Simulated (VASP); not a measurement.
# PbBrF (P4/nmm) in VASP: notebook, part 2 of 2

VASP 6.6.1. Earlier steps stand in the parts before.

## Step 3: Single point, r2SCAN

This run uses another cell than the first one, of 21.18 Å³/atom.

POSCAR

```
PbBrF
1.0
    4.0924770500      0.0000000000      0.0000000000
    0.0000000000      4.0924770500      0.0000000000
    0.0000000000      0.0000000000      7.5888488400
Pb Br F
2 2 2
Direct
    0.0000000000      0.5000000000      0.1939427921
    0.5000000000      0.0000000000      0.8060572079
    0.0000000000      0.5000000000      0.6469935369
    0.5000000000      0.0000000000      0.3530064631
    0.5000000000      0.5000000000      0.0000000000
    0.0000000000      0.0000000000      0.0000000000
```

INCAR.step1

```
SYSTEM = PbBrF
ALGO = Normal
EDIFF = 1E-4
ENCUT = 520
GGA = PE
ISMEAR = -1
LASPH = .True.
LCHARG = .False.
LREAL = .False.
LWAVE = .True.
NBANDS = 37
NELM = 60
PREC = Accurate
SIGMA = 0.02
```

INCAR.step2

```
SYSTEM = PbBrF
ALGO = Normal
EDIFF = 1E-6
ENCUT = 520
ISIF = 2
ISMEAR = -1
ISTART = 1
LASPH = .True.
LCHARG = .False.
LMIXTAU = .True.
LREAL = .False.
LWAVE = .False.
METAGGA = R2SCAN
NBANDS = 37
NELM = 60
PREC = Accurate
SIGMA = 0.02
```

KPOINTS

```
k-points
0
Gamma
  8 8 4
  0 0 0
```

Potentials or basis: VASP PAW PBE potentials, release 64 (Pb_d, Br, F).

Started as:

```bash
> cat potpaw_PBE.64/Pb_d/POTCAR potpaw_PBE.64/Br/POTCAR potpaw_PBE.64/F/POTCAR > POTCAR
> cp INCAR.step1 INCAR
> mpirun -np 1 vasp_std > vasp.out
> cp INCAR.step2 INCAR
> mpirun -np 1 vasp_std > vasp.out
```

OUTCAR:

```text
SYSTEM = PbBrF
   EDIFF = 1E-6
   ENCUT = 520
   ISIF = 2
   ISMEAR = -1
   ISTART = 1
   LASPH = .True.
   LREAL = .False.
   METAGGA = R2SCAN
   NELM = 60
   PREC = Accurate

 ion  position               nearest neighbor table
   1  0.000  0.500  0.194-   5 2.52   6 2.52   6 2.52   5 2.52   4 3.14   4 3.14   4 3.14   4 3.14
                             3 3.44   2 4.13   2 4.13   2 4.13   2 4.13
   2  0.500  0.000  0.806-   5 2.52   6 2.52   5 2.52   6 2.52   3 3.14   3 3.14   3 3.14   3 3.14
                             4 3.44   1 4.13   1 4.13   1 4.13   1 4.13
[... 1172 lines left out ...]
  -------------------------------------------------------------------------------------
  Total        2.8665760      2.8665760      2.0670355      0.0000000     -0.0000000      0.0000000
  in kB       36.1347989     36.1347989     26.0561418      0.0000000     -0.0000000      0.0000000
  external PRESSURE =      32.7752466 kB  Pullay stress =       0.0000000 kB

 VOLUME and BASIS-vectors are now :
 -----------------------------------------------------------------------------
  energy-cutoff  :      520.00
  volume of cell :      127.10
      direct lattice vectors                 reciprocal lattice vectors
     4.092477050  0.000000000  0.000000000     0.244350790  0.000000000  0.000000000
     0.000000000  4.092477050  0.000000000     0.000000000  0.244350790  0.000000000
     0.000000000  0.000000000  7.588848840     0.000000000  0.000000000  0.131772291

 POSITION                                       TOTAL-FORCE (eV/Angst)
 -----------------------------------------------------------------------------------
      0.00000      2.04624      1.47180        -0.000000      0.000000      0.026240
      2.04624      0.00000      6.11705         0.000000      0.000000     -0.026240
      0.00000      2.04624      4.90994         0.000000      0.000000     -0.008753
      2.04624      0.00000      2.67891         0.000000     -0.000000      0.008753
      2.04624      2.04624      0.00000         0.000000     -0.000000      0.000000
      0.00000      0.00000      0.00000         0.000000      0.000000      0.000000
 -----------------------------------------------------------------------------------
    total drift:                                0.000000      0.000000     -0.000000

  FREE ENERGIE OF THE ION-ELECTRON SYSTEM (eV)
  ---------------------------------------------------
  free  energy   TOTEN  =      -156.3673586912 eV

  energy  without entropy=     -156.3673586912  energy(sigma->0) =     -156.36735869
```

OUTCAR.step1:

```text
SYSTEM = PbBrF
   EDIFF = 1E-4
   ENCUT = 520
   GGA = PE
   ISMEAR = -1
   LASPH = .True.
[... 1200 lines left out ...]
      2.04624      0.00000      2.67891         0.000000      0.000000      0.106482
      2.04624      2.04624      0.00000        -0.000000      0.000000      0.000000
      0.00000      0.00000      0.00000         0.000000     -0.000000      0.000000
 -----------------------------------------------------------------------------------
    total drift:                                0.000000      0.000000     -0.000000

  FREE ENERGIE OF THE ION-ELECTRON SYSTEM (eV)
  ---------------------------------------------------
  free  energy   TOTEN  =       -23.8669448193 eV

  energy  without entropy=      -23.8669448193  energy(sigma->0) =      -23.86694482
```

OSZICAR.step1:

```text
N       E                     dE             d eps       ncg     rms          rms(c)
DAV:   1     0.665367217676E+03    0.66537E+03   -0.26295E+04  3330   0.164E+03
DAV:   2     0.713409195019E+02   -0.59403E+03   -0.56930E+03  3437   0.451E+02
DAV:   3    -0.211074884345E+02   -0.92448E+02   -0.89907E+02  4158   0.190E+02
DAV:   4    -0.259047152142E+02   -0.47972E+01   -0.47693E+01  3912   0.442E+01
DAV:   5    -0.260541757839E+02   -0.14946E+00   -0.14939E+00  4244   0.861E+00    0.882E+00
DAV:   6    -0.238566624853E+02    0.21975E+01   -0.67197E+00  4622   0.224E+01    0.327E+00
DAV:   7    -0.238765415255E+02   -0.19879E-01   -0.11669E+00  3680   0.526E+00    0.227E+00
DAV:   8    -0.238731855087E+02    0.33560E-02   -0.23718E-01  3784   0.332E+00    0.720E-01
DAV:   9    -0.238661358237E+02    0.70497E-02   -0.46854E-02  5389   0.162E+00    0.296E-01
DAV:  10    -0.238670328622E+02   -0.89704E-03   -0.96640E-03  4216   0.759E-01    0.995E-02
DAV:  11    -0.238669448193E+02    0.88043E-04   -0.56745E-04  4152   0.202E-01
   1 F= -.23866945E+02 E0= -.23866945E+02  d E =-.844086E-12
```

Run time: 6.3 min. Hardware: 1 thread of Intel Xeon 6975P-C (Granite Rapids), shared host; peak memory 0.34 GiB.

Results:

```
Free energy            : -156.3674 eV
Pressure               : 3.3 GPa
Largest force          : 0.026 eV/Å
Band gap on the k mesh : 3.00 eV
```

Forces on the atoms (eV/Å):
```
Pb   0.000  0.000  0.026
Pb   0.000  0.000 -0.026
Br   0.000  0.000 -0.009
Br   0.000  0.000  0.009
F    0.000  0.000  0.000
F    0.000  0.000  0.000
```

Levels at points of the mesh, in eV from the valence-band top:
| k point | band 25 | band 26 | band 27 | band 28 | band 29 | band 30 | band 31 | band 32 |
| --- | --- | --- | --- | --- | --- | --- | --- | --- |
| (0.00, 0.00, 0.00) | -1.74 | -1.10 | -1.10 | -0.31 | 4.07 | 5.08 | 6.59 | 6.59 |
| (0.50, 0.00, 0.00) | -1.03 | -1.03 | -0.28 | -0.28 | 4.49 | 4.49 | 5.51 | 5.51 |
| (0.50, 0.50, 0.00) | -1.58 | -1.58 | -0.91 | -0.91 | 4.74 | 4.74 | 5.86 | 5.86 |
| (0.00, 0.00, 0.50) | -1.76 | -0.91 | -0.91 | 0.00 | 3.00 | 4.88 | 6.74 | 6.74 |
| (0.50, 0.00, 0.50) | -1.04 | -1.04 | -0.34 | -0.34 | 4.31 | 4.31 | 5.55 | 5.55 |
| (0.50, 0.50, 0.50) | -2.29 | -2.29 | -1.31 | -1.31 | 5.32 | 5.32 | 5.62 | 5.62 |

Caveat: the cell stands under pressure; the PAW data sets were made with another functional, which shifts forces and pressure a little; spin-orbit coupling is left out, which moves the levels of the heavy elements. A k mesh can miss the band edges.

## Step 4: Single point, r2SCAN

This run uses another cell than the first one, of 21.63 Å³/atom.

POSCAR

```
PbBrF
1.0
    4.1212982600      0.0000000000      0.0000000000
    0.0000000000      4.1212982600      0.0000000000
    0.0000000000      0.0000000000      7.6422932000
Pb Br F
2 2 2
Direct
    0.0000000000      0.5000000000      0.1922829538
    0.5000000000      0.0000000000      0.8077170462
    0.0000000000      0.5000000000      0.6488710255
    0.5000000000      0.0000000000      0.3511289745
    0.5000000000      0.5000000000      0.0000000000
    0.0000000000      0.0000000000      0.0000000000
```

INCAR.step1

```
SYSTEM = PbBrF
  PREC = Accurate
  ENCUT = 520
  ISMEAR = -1
  SIGMA = 0.02
  LREAL = .FALSE.
  LASPH = .TRUE.
  NELM = 80
  NBANDS = 37
  GGA = PE
  ALGO = Normal
  EDIFF = 1E-4
  LWAVE = .TRUE.
  LCHARG = .FALSE.
```

INCAR.step2

```
SYSTEM = PbBrF
  PREC = Accurate
  ENCUT = 520
  EDIFF = 1E-6
  ISMEAR = -1
  SIGMA = 0.02
  LREAL = .FALSE.
  LASPH = .TRUE.
  NELM = 80
  ALGO = Normal
  ISIF = 2
  LWAVE = .FALSE.
  LCHARG = .FALSE.
  METAGGA = R2SCAN
  LMIXTAU = .TRUE.
  NBANDS = 37
  ISTART = 1
```

KPOINTS

```
regular mesh
0
G
  8 8 4
  0 0 0
```

Potentials or basis: VASP PAW PBE potentials, release 64 (Pb_d, Br, F).

Started as:

```bash
> cat potpaw_PBE.64/Pb_d/POTCAR potpaw_PBE.64/Br/POTCAR potpaw_PBE.64/F/POTCAR > POTCAR
> cp INCAR.step1 INCAR
> mpirun -np 1 vasp_std > vasp.out
> cp INCAR.step2 INCAR
> mpirun -np 1 vasp_std > vasp.out
```

OUTCAR:

```text
SYSTEM = PbBrF
   PREC = Accurate
   ENCUT = 520
   EDIFF = 1E-6
   ISMEAR = -1
   LREAL = .FALSE.
   LASPH = .TRUE.
   NELM = 80
   ISIF = 2
   METAGGA = R2SCAN
   ISTART = 1

 ion  position               nearest neighbor table
   1  0.000  0.500  0.192-   5 2.53   6 2.53   6 2.53   5 2.53   4 3.16   4 3.16   4 3.16   4 3.16
                             2 4.14   2 4.14   2 4.14   2 4.14
   2  0.500  0.000  0.808-   5 2.53   6 2.53   5 2.53   6 2.53   3 3.16   3 3.16   3 3.16   3 3.16
                             1 4.14   1 4.14   1 4.14   1 4.14
   3  0.000  0.500  0.649-   2 3.16   2 3.16   2 3.16   2 3.16
   4  0.500  0.000  0.351-   1 3.16   1 3.16   1 3.16   1 3.16
   5  0.500  0.500  0.000-   1 2.53   2 2.53   2 2.53   1 2.53
   6  0.000  0.000  0.000-   1 2.53   2 2.53   1 2.53   2 2.53

  LATTYP: Found a simple tetragonal cell.
 ALAT       =     4.1212982600
 C/A-ratio  =     1.8543412095

  Lattice vectors:

 A1 = (   4.1212982600,   0.0000000000,   0.0000000000)
 A2 = (   0.0000000000,   4.1212982600,   0.0000000000)
 A3 = (   0.0000000000,   0.0000000000,   7.6422932000)

Analysis of symmetry for initial positions (statically):
=====================================================================
 Subroutine PRICEL returns:
 Original cell was already a primitive cell.

 Routine SETGRP: Setting up the symmetry group for a
 simple tetragonal supercell.

 Subroutine GETGRP returns: Found 16 space group operations
 (whereof  8 operations were pure point group operations)
 out of a pool of 16 trial point group operations.

The static configuration has the point symmetry D_2d.
 The point group associated with its full space group is D_4h.

Analysis of symmetry for dynamics (positions and initial velocities):
=====================================================================
 Subroutine PRICEL returns:
 Original cell was already a primitive cell.

 Routine SETGRP: Setting up the symmetry group for a
[... 131 lines left out ...]
   EFERMI_NEDOS =   21; number of points for ismear=-14 and -15
   IALGO  =     38    algorithm
   IMIX   =      4    mixing-type and parameters
     AMIX     =   0.40;   BMIX     =  1.00
     AMIX_MAG =   1.60;   BMIX_MAG =  1.00
  volume/ion in A,a.u.               =      21.63       145.99
  Fermi-wavevector in a.u.,A,eV,Ry     =   1.237011  2.337612 20.819585  1.530196
  Thomas-Fermi vector in A             =   2.371596
   LORBIT       =      0    0 simple, 1 ext, 2 COOP (PROOUT), +10 PAW based schemes
   METAGGA = R2SCAN    functional components
   LHFCALC =     F    Hartree Fock is set to
   AEXX    =    0.0000 exact exchange contribution
   IVDW    =     0    specifies the selected vdW correction
   LEPSILON=     F    determine dielectric tensor
   LRPA    =     F    only Hartree local field effects (RPA)
 non-spin polarized calculation
  energy-cutoff  :      520.00
  volume of cell :      129.81
 maximum number of plane-waves:      3540
 NGX is ok and might be reduce to    32
   NGX = 15   NGY = 15   NGZ = 29

 number of electron      56.0000026 magnetization

 Free energy of the ion-electron system (eV)
  ---------------------------------------------------
  ext. energy  EPLUGINS =         0.00000000
  ---------------------------------------------------
  free energy    TOTEN  =      -156.41352940 eV

  energy without entropy =     -156.41352940  energy(sigma->0) =     -156.41352940

 E-fermi :   3.3792     XC(G=0): -10.2248

 val. band max:        2.9079338821   @ k =   0.0000   0.0000   0.5000
 cond. band min:       5.9029512876   @ k =   0.0000   0.0000   0.5000
 fundamental gap:      2.9950174055
 Fermi energy:         3.3791892426

 k-point     1 :       0.0000    0.0000    0.0000
  band No.  band energies     occupation
      1     -20.7314      2.00000
      2     -20.3302      2.00000
      3     -13.2149      2.00000
      4     -13.1975      2.00000
      5     -13.1880      2.00000
      6     -13.1880      2.00000
[... 949 lines left out ...]
     36      12.7742      0.00000
     37      13.6588      0.00000

 [... further k-points ...]
[... 5 lines left out ...]
  --------------------------------------------------------------------------------------
  -------------------------------------------------------------------------------------
  Total        1.8095729      1.8095729      1.2559936      0.0000000      0.0000000      0.0000000
  in kB       22.3354588     22.3354588     15.5026602      0.0000000      0.0000000      0.0000000
  external PRESSURE =      20.0578593 kB  Pullay stress =       0.0000000 kB

 VOLUME and BASIS-vectors are now :
 -----------------------------------------------------------------------------
  energy-cutoff  :      520.00
  volume of cell :      129.81
      direct lattice vectors                 reciprocal lattice vectors
     4.121298260  0.000000000  0.000000000     0.242641987  0.000000000  0.000000000
     0.000000000  4.121298260  0.000000000     0.000000000  0.242641987  0.000000000
     0.000000000  0.000000000  7.642293200     0.000000000  0.000000000  0.130850777

 POSITION                                       TOTAL-FORCE (eV/Angst)
 -----------------------------------------------------------------------------------
      0.00000      2.06065      1.46948         0.000000      0.000000      0.025735
      2.06065      0.00000      6.17281         0.000000      0.000000     -0.025735
      0.00000      2.06065      4.95886         0.000000      0.000000     -0.005378
      2.06065      0.00000      2.68343        -0.000000      0.000000      0.005378
      2.06065      2.06065      0.00000        -0.000000     -0.000000      0.000000
      0.00000      0.00000      0.00000         0.000000      0.000000      0.000000
 -----------------------------------------------------------------------------------
    total drift:                                0.000000     -0.000000     -0.000000

  FREE ENERGIE OF THE ION-ELECTRON SYSTEM (eV)
  ---------------------------------------------------
  free  energy   TOTEN  =      -156.4135293980 eV

  energy  without entropy=     -156.4135293980  energy(sigma->0) =     -156.41352940
```

It took 4.3 min on 1 thread of Intel Xeon 6975P-C (Granite Rapids), shared host; peak memory 0.37 GiB.

Results:

```
Free energy            : -156.4135 eV
Pressure               : 2.0 GPa
Largest force          : 0.026 eV/Å
Band gap on the k mesh : 3.00 eV
```

Forces on the atoms (eV/Å):
```
Pb   0.000  0.000  0.026
Pb   0.000  0.000 -0.026
Br   0.000  0.000 -0.005
Br   0.000  0.000  0.005
F    0.000  0.000  0.000
F    0.000  0.000  0.000
```

Levels at points of the mesh, in eV from the valence-band top:
| k point | band 25 | band 26 | band 27 | band 28 | band 29 | band 30 | band 31 | band 32 |
| --- | --- | --- | --- | --- | --- | --- | --- | --- |
| (0.00, 0.00, 0.00) | -1.64 | -1.05 | -1.05 | -0.31 | 3.99 | 5.03 | 6.53 | 6.53 |
| (0.50, 0.00, 0.00) | -0.97 | -0.97 | -0.29 | -0.29 | 4.47 | 4.47 | 5.48 | 5.48 |
| (0.50, 0.50, 0.00) | -1.52 | -1.52 | -0.88 | -0.88 | 4.73 | 4.73 | 5.79 | 5.79 |
| (0.00, 0.00, 0.50) | -1.69 | -0.86 | -0.86 | 0.00 | 3.00 | 4.78 | 6.68 | 6.68 |
| (0.50, 0.00, 0.50) | -0.98 | -0.98 | -0.34 | -0.34 | 4.28 | 4.28 | 5.52 | 5.52 |
| (0.50, 0.50, 0.50) | -2.21 | -2.21 | -1.23 | -1.23 | 5.26 | 5.26 | 5.53 | 5.53 |

Caveat: the PAW data sets were made with another functional, which shifts forces and pressure a little; spin-orbit coupling is left out, which moves the levels of the heavy elements.

## Step 5: Overview

```csv
cell,k mesh,gap on the mesh (eV),pressure (GPa),largest force (eV/Å)
"a = 4.178, b = 4.178, c = 7.747 Å, 6 atoms, atomic positions A",6 × 6 × 4,2.97,-0.1,0.02
"a = 4.092, b = 4.092, c = 7.589 Å, 6 atoms, atomic positions B",8 × 8 × 4,3.00,3.3,0.03
"a = 4.121, b = 4.121, c = 7.642 Å, 6 atoms, atomic positions C",8 × 8 × 4,3.00,2.0,0.03
```

Alike in all rows: task single point; level r2SCAN; potentials or basis VASP PAW PBE potentials, release 64 (Pb_d, Br, F); no spin polarisation; cutoff (eV) 520; smearing fermi-dirac 0.02 eV.

Caveats: the PAW data sets were made with another functional, which shifts forces and pressure a little; spin-orbit coupling is left out, which moves the levels of the heavy elements; the cell stands under pressure (at least some runs).

Absolute energies hang on the potentials; compare differences alone.
